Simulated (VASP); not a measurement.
# TbTl (Pm-3m) in VASP: single point with PBEsol

Aim: the single point of TbTl with PBEsol.

All numbers are computed with VASP 6.6.1; they aren't measurements. Logs are shortened: lines on timing, memory, paths and dates and some standing lists are left out, and cuts for length are marked.

## 1. The cell of the first run

It takes space group Pm-3m (No. 221, cubic). Conventional cell: a = 3.760 Å, b = 3.760 Å, c = 3.760 Å, α = 90.00°, β = 90.00°, γ = 90.00°. Within 4.3 Å of Tb (site symmetry m-3m) lie 8 Tl at 3.26 Å and 6 Tb at 3.76 Å. Tl (site symmetry m-3m) has 8 Tb at 3.26 Å and 6 Tl at 3.76 Å within 4.3 Å.

## 2. Single point, PBEsol, collinear spin, ferromagnetic start

INCAR reads:

```
PREC = Accurate ; ENCUT = 520
EDIFF = 1E-6 ; ISMEAR = 0
SIGMA = 0.05 ; LREAL = F
LASPH = T ; NELM = 150
ALGO = Normal ; ISIF = 2
LWAVE = F ; LCHARG = T
ISPIN = 2 ; MAGMOM = 6 0
LORBIT = 11 ; LMAXMIX = 6
GGA = PS ; LELF = T
LVHAR = T ; NBANDS = 27
```

KPOINTS reads:

```
regular mesh
0
Gamma
  8 8 8
```

POSCAR reads:

```
TbTl
1.0
    3.7600000000      0.0000000000      0.0000000000
    0.0000000000      3.7600000000      0.0000000000
    0.0000000000      0.0000000000      3.7600000000
Tb Tl
1 1
Direct
    0.0000000000      0.0000000000      0.0000000000
    0.5000000000      0.5000000000      0.5000000000
```

Potentials or basis: VASP PAW PBE potentials, release 64 (Tb, Tl_d).

Run with:

```sh
$ cat potpaw_PBE.64/Tb/POTCAR potpaw_PBE.64/Tl_d/POTCAR > POTCAR
$ mpirun -np 1 vasp_std > vasp.out
```

OUTCAR:

```text
PREC = Accurate
   ENCUT = 520
   EDIFF = 1E-6
   ISMEAR = 0
   LREAL = F
   LASPH = T
   NELM = 150
   ISIF = 2
   ISPIN = 2
   LORBIT = 11
   GGA = PS

 ion  position               nearest neighbor table
   1  0.000  0.000  0.000-   2 3.26   2 3.26   2 3.26   2 3.26   2 3.26   2 3.26   2 3.26   2 3.26

   2  0.500  0.500  0.500-   1 3.26   1 3.26   1 3.26   1 3.26   1 3.26   1 3.26   1 3.26   1 3.26

  LATTYP: Found a simple cubic cell.
 ALAT       =     3.7600000000

  Lattice vectors:

 A1 = (   3.7600000000,   0.0000000000,   0.0000000000)
 A2 = (   0.0000000000,   3.7600000000,   0.0000000000)
 A3 = (   0.0000000000,   0.0000000000,   3.7600000000)

Analysis of symmetry for initial positions (statically):
=====================================================================
 Subroutine PRICEL returns:
 Original cell was already a primitive cell.

 Routine SETGRP: Setting up the symmetry group for a
 simple cubic supercell.

 Subroutine GETGRP returns: Found 48 space group operations
 (whereof 48 operations were pure point group operations)
 out of a pool of 48 trial point group operations.

The static configuration has the point symmetry O_h .

Analysis of symmetry for dynamics (positions and initial velocities):
=====================================================================
 Subroutine PRICEL returns:
 Original cell was already a primitive cell.

 Routine SETGRP: Setting up the symmetry group for a
 simple cubic supercell.

 Subroutine GETGRP returns: Found 48 space group operations
 (whereof 48 operations were pure point group operations)
 out of a pool of 48 trial point group operations.

The dynamic configuration has the point symmetry O_h .

Analysis of structural, dynamic, and magnetic symmetry:
=====================================================================
 Subroutine PRICEL returns:
 Original cell was already a primitive cell.

 Routine SETGRP: Setting up the symmetry group for a
 simple cubic supercell.

 Subroutine GETGRP returns: Found 48 space group operations
 (whereof 48 operations were pure point group operations)
 out of a pool of 48 trial point group operations.

The overall configuration has the point symmetry O_h .

 Subroutine INISYM returns: Found 48 space group operations
 (whereof 48 operations are pure point group operations),
 and found     1 'primitive' translations

----------------------------------------------------------------------------------------

                                     Primitive cell

  volume of cell :      53.1574

  direct lattice vectors                    reciprocal lattice vectors
     3.760000000  0.000000000  0.000000000     0.265957447  0.000000000  0.000000000
     0.000000000  3.760000000  0.000000000     0.000000000  0.265957447  0.000000000
     0.000000000  0.000000000  3.760000000     0.000000000  0.000000000  0.265957447

  length of vectors
     3.760000000  3.760000000  3.760000000     0.265957447  0.265957447  0.265957447

  position of ions in fractional coordinates (direct lattice)
     0.000000000  0.000000000  0.000000000
     0.500000000  0.500000000  0.500000000

  ion indices of the primitive-cell ions
   primitive index   ion index
                 1           1
                 2           2

----------------------------------------------------------------------------------------

 KPOINTS: regular mesh

Automatic generation of k-mesh.
 Grid dimensions read from file:
 generate k-points for:    8    8    8

 Generating k-lattice:

  Cartesian coordinates                     Fractional coordinates (reciprocal lattice)
     0.033244681  0.000000000  0.000000000     0.125000000  0.000000000  0.000000000
     0.000000000  0.033244681  0.000000000     0.000000000  0.125000000  0.000000000
     0.000000000  0.000000000  0.033244681     0.000000000  0.000000000  0.125000000

  Length of vectors
     0.033244681  0.033244681  0.033244681

  Shift w.r.t. Gamma in fractional coordinates (k-lattice)
     0.000000000  0.000000000  0.000000000

 Subroutine IBZKPT returns following result:
 ===========================================

 Found     35 irreducible k-points:

 Following reciprocal coordinates:
            Coordinates               Weight
  0.000000  0.000000  0.000000      1.000000
  0.125000  0.000000  0.000000      6.000000
  0.250000  0.000000  0.000000      6.000000
  0.375000  0.000000  0.000000      6.000000
  0.500000  0.000000  0.000000      3.000000
  0.125000  0.125000  0.000000     12.000000
[... 16 lines left out ...]
  0.375000  0.375000  0.125000     24.000000
  0.500000  0.375000  0.125000     24.000000
 [... further k-points ...]
   k-points           NKPTS =     35   k-points in BZ     NKDIM =     35   number of bands    NBANDS=     27
   number of dos      NEDOS =    301   number of ions     NIONS =      2
   total plane-waves  NPLWV =  21952
   dimension x,y,z NGX =    28 NGY =   28 NGZ =   28
   dimension x,y,z NGXF=    56 NGYF=   56 NGZF=   56
   ions per type =               1   1
   NGX,Y,Z   is equivalent  to a cutoff of  12.38, 12.38, 12.38 a.u.
   NGXF,Y,Z  is equivalent  to a cutoff of  24.76, 24.76, 24.76 a.u.
 SYSTEM =  unknown system
   PREC   = accura    normal or accurate (medium, high low for compatibility)
   ISTART =      0    job   : 0-new  1-cont  2-samecut
   ICHARG =      2    charge: 1-file 2-atom 10-const
   ISPIN  =      2    spin polarized calculation?
   LNONCOLLINEAR =      F non collinear calculations
   LSORBIT =      F    spin-orbit coupling
   LASPH  =      T    aspherical Exc in radial PAW
   ENCUT  =  520.0 eV  38.22 Ry    6.18 a.u.   6.99  6.99  6.99*2*pi/ulx,y,z
   NELM   =    150;   NELMIN=  2; NELMDL= -5     # of ELM steps
   EDIFF  = 0.1E-05   stopping-criterion for ELM
   LREAL  =      F    real-space projection
   EDIFFG = 0.1E-04   stopping-criterion for IOM
   NSW    =      0    number of steps for IOM
   IBRION =     -1    ionic relax: 0-MD 1-quasi-New 2-CG
   NFREE  =      0    steps in history (QN), initial steepest desc. (CG)
   ISIF   =      2    stress and relaxation
   ISYM   =      2    0-nonsym 1-usesym 2-fastsym
   POTIM  = 0.5000    time-step for ionic-motion
   TEBEG  =    0.0;   TEEND  =   0.0 temperature during run
   PSTRESS=    0.0 pullay stress
   NELECT =      32.0000    total number of electrons
   NUPDOWN=      -1.0000    fix difference up-down
   EMIN   =  10.00;   EMAX   =-10.00  energy-range for DOS
   EFERMI =   0.00;   METHOD = LEGACY
   ISMEAR =     0;   SIGMA  =   0.05  broadening in eV -4-tet -1-fermi 0-gaus
   EFERMI_NEDOS =   21; number of points for ismear=-14 and -15
   IALGO  =     38    algorithm
   IMIX   =      4    mixing-type and parameters
     AMIX     =   0.40;   BMIX     =  1.00
     AMIX_MAG =   1.60;   BMIX_MAG =  1.00
  volume/ion in A,a.u.               =      26.58       179.36
  Fermi-wavevector in a.u.,A,eV,Ry     =   1.382304  2.612176 25.997537  1.910765
  Thomas-Fermi vector in A             =   2.507008
   LORBIT       =     11    0 simple, 1 ext, 2 COOP (PROOUT), +10 PAW based schemes
   GGA     = PS    functional components
   LHFCALC =     F    Hartree Fock is set to
   AEXX    =    0.0000 exact exchange contribution
   IVDW    =     0    specifies the selected vdW correction
   LEPSILON=     F    determine dielectric tensor
   LRPA    =     F    only Hartree local field effects (RPA)
 spin polarized calculation
 Gauss-broadening in eV      SIGMA  =   0.05
  energy-cutoff  :      520.00
  volume of cell :       53.16
 maximum number of plane-waves:      1472
 NGX is ok and might be reduce to    28
   NGX = 13   NGY = 13   NGZ = 13

 number of electron      31.9999989 magnetization       6.0824186

 Free energy of the ion-electron system (eV)
  ---------------------------------------------------
  ext. energy  EPLUGINS =         0.00000000
  ---------------------------------------------------
  free energy    TOTEN  =       -13.38404505 eV

  energy without entropy =      -13.37038611  energy(sigma->0) =      -13.37721558

 E-fermi :   5.6504     XC(G=0): -10.9386

 val. band max:        5.6443785137   @ k =   0.5000   0.1250   0.0000
 cond. band min:       5.6527958662   @ k =   0.0000   0.0000   0.0000
 fundamental gap:      0.0084173525
 Fermi energy:         5.6504435200

 spin component 1

 k-point     1 :       0.0000    0.0000    0.0000
  band No.  band energies     occupation
      1     -40.6561      1.00000
      2     -17.2087      1.00000
      3     -17.2087      1.00000
      4     -17.2087      1.00000
      5      -5.9898      1.00000
      6      -5.9898      1.00000
[... 19 lines left out ...]
     26      11.0052      0.00000
     27      17.2798      0.00000
[... 661 lines left out ...]
 k-point    24 :       0.5000    0.3750    0.1250
  band No.  band energies     occupation
      1     -40.6346      1.00000
      2     -17.4347      1.00000
      3     -17.3936      1.00000
      4     -17.2040      1.00000
      5      -5.9571      1.00000
      6      -5.8456      1.00000
[... 19 lines left out ...]
     26      13.2658      0.00000
     27      14.6411      0.00000

 [... further k-points ...]

 spin component 2

 k-point     1 :       0.0000    0.0000    0.0000
  band No.  band energies     occupation
      1     -38.0578      1.00000
      2     -15.2911      1.00000
      3     -15.2911      1.00000
      4     -15.2910      1.00000
      5      -5.9863      1.00000
      6      -5.9863      1.00000
[... 19 lines left out ...]
     26      11.6208      0.00000
     27      17.6696      0.00000
[... 661 lines left out ...]
 k-point    24 :       0.5000    0.3750    0.1250
  band No.  band energies     occupation
      1     -38.0315      1.00000
      2     -15.5595      1.00000
      3     -15.5098      1.00000
      4     -15.2829      1.00000
      5      -5.9486      1.00000
      6      -5.8421      1.00000
[... 19 lines left out ...]
     26      13.7440      0.00000
     27      15.2572      0.00000

 [... further k-points ...]
[... 5 lines left out ...]
  --------------------------------------------------------------------------------------
  -------------------------------------------------------------------------------------
  Total        0.0135308      0.0135308      0.0135308     -0.0000000      0.0000000     -0.0000000
  in kB        0.4078227      0.4078227      0.4078227     -0.0000000      0.0000000     -0.0000000
  external PRESSURE =       0.4078227 kB  Pullay stress =       0.0000000 kB

 VOLUME and BASIS-vectors are now :
 -----------------------------------------------------------------------------
  energy-cutoff  :      520.00
  volume of cell :       53.16
      direct lattice vectors                 reciprocal lattice vectors
     3.760000000  0.000000000  0.000000000     0.265957447  0.000000000  0.000000000
     0.000000000  3.760000000  0.000000000     0.000000000  0.265957447  0.000000000
     0.000000000  0.000000000  3.760000000     0.000000000  0.000000000  0.265957447

 POSITION                                       TOTAL-FORCE (eV/Angst)
 -----------------------------------------------------------------------------------
      0.00000      0.00000      0.00000         0.000000      0.000000      0.000000
      1.88000      1.88000      1.88000         0.000000      0.000000      0.000000
 -----------------------------------------------------------------------------------
    total drift:                               -0.000000      0.000000      0.000000

  FREE ENERGIE OF THE ION-ELECTRON SYSTEM (eV)
  ---------------------------------------------------
  free  energy   TOTEN  =       -13.3840450484 eV

  energy  without entropy=      -13.3703861112  energy(sigma->0) =      -13.37721558

 total charge

# of ion       s       p       d       f       tot
--------------------------------------------------
    1        2.044   5.617   0.485   8.147  16.294
    2        1.075   0.698   9.597   0.000  11.370
--------------------------------------------------
tot          3.120   6.316  10.082   8.147  27.664

 magnetization (x)

# of ion       s       p       d       f       tot
--------------------------------------------------
    1       -0.000  -0.046   0.151   5.649   5.753
    2       -0.009  -0.016   0.008   0.000  -0.017
--------------------------------------------------
tot         -0.010  -0.063   0.159   5.649   5.736
```

Run time: 3.4 min. Hardware: 1 thread of Intel Xeon Platinum 8375C at 2.90GHz (Ice Lake), shared host; peak memory 0.25 GiB.

Results:

| Quantity | Value |
| --- | --- |
| Free energy | -13.3840 eV |
| Pressure | 0.0 GPa |
| Net moment | 6.08 μB per cell |
| Site moments | Tb +5.75; Tl -0.02 μB |
| Valence electrons inside the program's atomic spheres | Tb 16.29; Tl 11.37 |

Levels at points of the mesh, in eV from the Fermi level:
Spin up:
```
           k point  band 15  band 16  band 17  band 18  band 19  band 20  band 21  band 22  band 23  band 24
(0.00, 0.00, 0.00)    -4.26    -4.26    -3.35    -0.32    -0.32     3.36     3.36     3.36     3.96     3.96
(0.50, 0.00, 0.00)    -4.24    -4.21    -4.21    -3.34    -0.19     0.67     0.67     3.84     4.82     7.38
(0.50, 0.50, 0.00)    -4.22    -4.21    -3.40    -1.21    -1.21    -0.30     2.62     2.62     4.54     5.01
(0.50, 0.50, 0.50)    -4.21    -4.21    -2.96    -2.57    -2.57    -2.57     4.61     4.61     4.61     5.16
```
Spin down:
| k point | band 10 | band 11 | band 12 | band 13 | band 14 | band 15 | band 16 | band 17 |
| --- | --- | --- | --- | --- | --- | --- | --- | --- |
| (0.00, 0.00, 0.00) | -8.91 | -0.12 | 0.00 | 0.00 | 0.00 | 0.41 | 0.41 | 0.41 |
| (0.50, 0.00, 0.00) | -6.64 | -3.90 | -0.11 | 0.03 | 0.14 | 0.14 | 0.36 | 0.47 |
| (0.50, 0.50, 0.00) | -6.34 | -1.08 | -1.08 | -0.23 | 0.04 | 0.04 | 0.17 | 0.48 |
| (0.50, 0.50, 0.50) | -4.45 | -2.33 | -2.33 | -2.33 | 0.06 | 0.06 | 0.06 | 0.07 |

Caveat: the magnetic or orbital state may not be the lowest; the PAW data sets were made with another functional, which shifts forces and pressure a little; spin-orbit coupling is left out, which moves the levels of the heavy elements; without U or exact exchange the f levels are misplaced, which can shift volumes.
